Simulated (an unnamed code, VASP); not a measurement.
# HfS2 in two plane-wave programs, part 2 of 2

One calculation is typed for both programs; each brings its own data sets. How far apart do they land? The cell is taken from a series of runs on this material, whose earlier steps may have relaxed, scaled, displaced or heated it; both programs get it as it stands.

VASP 6.6.1 and the unnamed code.

So far: The structure; the unnamed code: relaxation of cell and atoms, PBEsol with D3(BJ); VASP: relaxation of cell and atoms, PBEsol with D3(BJ).

### 3. VASP: relaxation of cell and atoms, PBEsol with D3(BJ) (continued)

Level of this step: PBEsol with D3(BJ); plane waves and PAW (S, Hf_pv) (VASP).

Numbers of over 12 decimals in the logs are rounded to 6 here.

Parts of OUTCAR (step 3):

```text
ion  position               nearest neighbor table
   1  0.667  0.333  0.738-   3 2.52   3 2.52   3 2.52
   2  0.333  0.667  0.262-   3 2.52   3 2.52   3 2.52
   3  0.000  0.000  0.000-   2 2.52   1 2.52   2 2.52   1 2.52   1 2.52   2 2.52

  LATTYP: Found a hexagonal cell.
 ALAT       =     3.5484220000
 C/A-ratio  =     1.5717200491

 Subroutine GETGRP returns: Found 12 space group operations
 (whereof 12 operations were pure point group operations)

The static configuration has the point symmetry D_3d.

 Found    100 irreducible k-points:

   k-points           NKPTS =    100   k-points in BZ     NKDIM =    100   number of bands    NBANDS=     17

   dimension x,y,z NGX =    28 NGY =   28 NGZ =   42
   dimension x,y,z NGXF=    56 NGYF=   56 NGZF=   84

   ENCUT  =  500.0 eV  36.75 Ry    6.06 a.u.   6.47  6.47 10.17*2*pi/ulx,y,z

   NELECT =      22.0000    total number of electrons

 k-points in reciprocal lattice and weights: Automatic mesh
   0.00000000  0.00000000  0.00000000       0.001
   0.08333333  0.00000000  0.00000000       0.007
   0.16666667  0.00000000  0.00000000       0.007
   0.25000000  0.00000000  0.00000000       0.007
   0.33333333  0.00000000  0.00000000       0.007
   0.41666667  0.00000000  0.00000000       0.007
   0.50000000  0.00000000  0.00000000       0.003
   0.08333333  0.08333333  0.00000000       0.007
   0.16666667  0.08333333  0.00000000       0.014
[...]
0.33333333  0.25000000  0.50000000       0.014
   0.33333333  0.33333333  0.50000000       0.002

 Edisp (eV)   -1.01382

 average (electrostatic) potential at core
       1 -86.4224       2 -86.4224       3 -37.7410

 E-fermi :   4.7438

 k-point     1 :       0.0000    0.0000    0.0000
  band No.  band energies     occupation
    ...
      7       1.3671      2.00000
      8       1.3671      2.00000
      9       4.2276      2.00000
     10       4.2276      2.00000
     11       4.5052      2.00000
     12       6.1648      0.00000
     13       6.1648      0.00000
     14       6.6288      0.00000
     15       9.4487      0.00000
     16       9.4487      0.00000
    ...

 k-point     2 :       0.0833    0.0000    0.0000
  band No.  band energies     occupation
    ...
      7       1.2659      2.00000
      8       1.4134      2.00000
      9       3.6293      2.00000
     10       3.9842      2.00000
     11       4.4555      2.00000
     12       6.1736      0.00000
     13       6.4351      0.00000
     14       6.7660      0.00000
     15       9.1729      0.00000
     16       9.4619      0.00000
    ...

 k-point     3 :       0.1667    0.0000    0.0000
  band No.  band energies     occupation
    ...
      7       1.0536      2.00000
      8       1.5300      2.00000
      9       2.4646      2.00000
     10       3.5255      2.00000
     11       4.1802      2.00000
     12       5.9512      0.00000
     13       6.9503      0.00000
     14       7.1369      0.00000
     15       9.3546      0.00000
     16       9.5961      0.00000
    ...

 Edisp (eV)   -1.01397

  Total      -0.00812    -0.00812     0.00517     0.00000     0.00000     0.00000
  in kB      -0.21474    -0.21474     0.13659     0.00000     0.00000     0.00000
  external pressure =       -0.10 kB  Pullay stress =        0.00 kB

  energy-cutoff  :      500.00
  volume of cell :       60.59
      direct lattice vectors                 reciprocal lattice vectors
     3.543138835  0.000000000 -0.000000000     0.282235624  0.162948845  0.000000000
    -1.771569418  3.068447648  0.000000000     0.000000000  0.325897690  0.000000000
    -0.000000000 -0.000000000  5.572855346     0.000000000 -0.000000000  0.179441227

 POSITION                                       TOTAL-FORCE (eV/Angst)
 -----------------------------------------------------------------------------------
      1.77157      1.02282      4.11454         0.000000      0.000000     -0.002128
     -0.00000      2.04563      1.45831        -0.000000     -0.000000      0.002128
      0.00000      0.00000     -0.00000         0.000000      0.000000      0.000000
 -----------------------------------------------------------------------------------
    total drift:                               -0.000000      0.000000      0.000000

  FREE ENERGIE OF THE ION-ELECTRON SYSTEM (eV)
  ---------------------------------------------------
  free  energy   TOTEN  =       -25.0398238953 eV

  energy  without entropy=      -25.0398238953  energy(sigma->0) =      -25.03982390

 reached required accuracy - stopping structural energy minimisation

 total charge
# of ion       s       p       d       tot
------------------------------------------
    1        1.339   2.413   0.000   3.752
    2        1.339   2.413   0.000   3.752
    3        0.320   6.575   1.529   8.423
--------------------------------------------------
tot          2.998  11.401   1.529  15.928

[... 3 further parts left out ...]
```

CONTCAR:

```
HfS2
   1.00000000000000
     3.5431388350997257    0.0000000000000000   -0.0000000000000000
    -1.7715694175498629    3.0684476476422060    0.0000000000000000
    -0.0000000000000000   -0.0000000000000000    5.5728553464354587
  S               Hf
     2     1
Direct
     0.6666666667000030    0.3333333332999970    0.7383187272305289
     0.3333333332999970    0.6666666667000030    0.2616812727694711
     0.0000000000000000    0.0000000000000000    0.0000000000000000
```

### 4. Side by side

Known differences besides the potentials themselves: the data sets hold 38 valence electrons in the unnamed code (on its PAW soft_1 files) and 22 in VASP; the cutoff is 420 eV in the unnamed code and 500 eV in VASP; the unnamed code makes its cores anew for this functional, VASP keeps those of its PBE data sets; the unnamed code adds a Pulay correction to the stress that steers its cell, VASP none. Total energies have different zeros and are not compared.

The two programs side by side:

```
                                         quantity  unnamed  VASP  difference
                                      volume (Å³)   60.82  60.59     +0.38 %
edge a after relaxation, in the typed setting (Å)   3.548  3.543     +0.15 %
edge c after relaxation, in the typed setting (Å)   5.577  5.573     +0.08 %
```

### 5. Summary of results

```yaml
difference_in_volume_relaxation_of_cell_and_atoms_pbesol_with_d3_bj: 0.38 %
```

What this shows: The difference in volume is 0.38 % (relaxation of cell and atoms, PBEsol with D3(BJ)), within the 1.2 % picked in this series as the mark of a large difference, as far as the stopping tolerances let one tell. The data sets hold unlike numbers of valence electrons (38 in the unnamed code and 22 in VASP), so part of the differences may come from the potentials. Such differences can come from data sets, numerical settings and the points named under the comparisons, not from the functional's error against experiment.

Measured cost of the runs behind these results (cell relaxation, PBEsol+D3(BJ), HfS2, 3 atoms, k-mesh 12×12×6), on shared hosts:

| program | cutoff | hardware | wall time |
| --- | --- | --- | --- |
| VASP | 500 eV | 2 MPI ranks of Intel Xeon Platinum 8488C (Sapphire Rapids) | not given |
| unnamed code | 420 eV | 4 threads of Intel Xeon Platinum 8375C at 2.90GHz (Ice Lake) | 3.7 s |

[Lines on the potential files, build, host, timing and source positions are cut from VASP's logs without a mark.]

[Logs are printed without paths, hosts, clocks, repeated set-up lines and the standing remarks that a program may print on its own settings, such as how far it seeks lower states.]

[Hosts, paths, dates, database ids (printed as entryN), source tags and the programs' standing remarks are cut or masked in the printed files.]

[VASP runs that did not converge can be left out without a line of their own.]
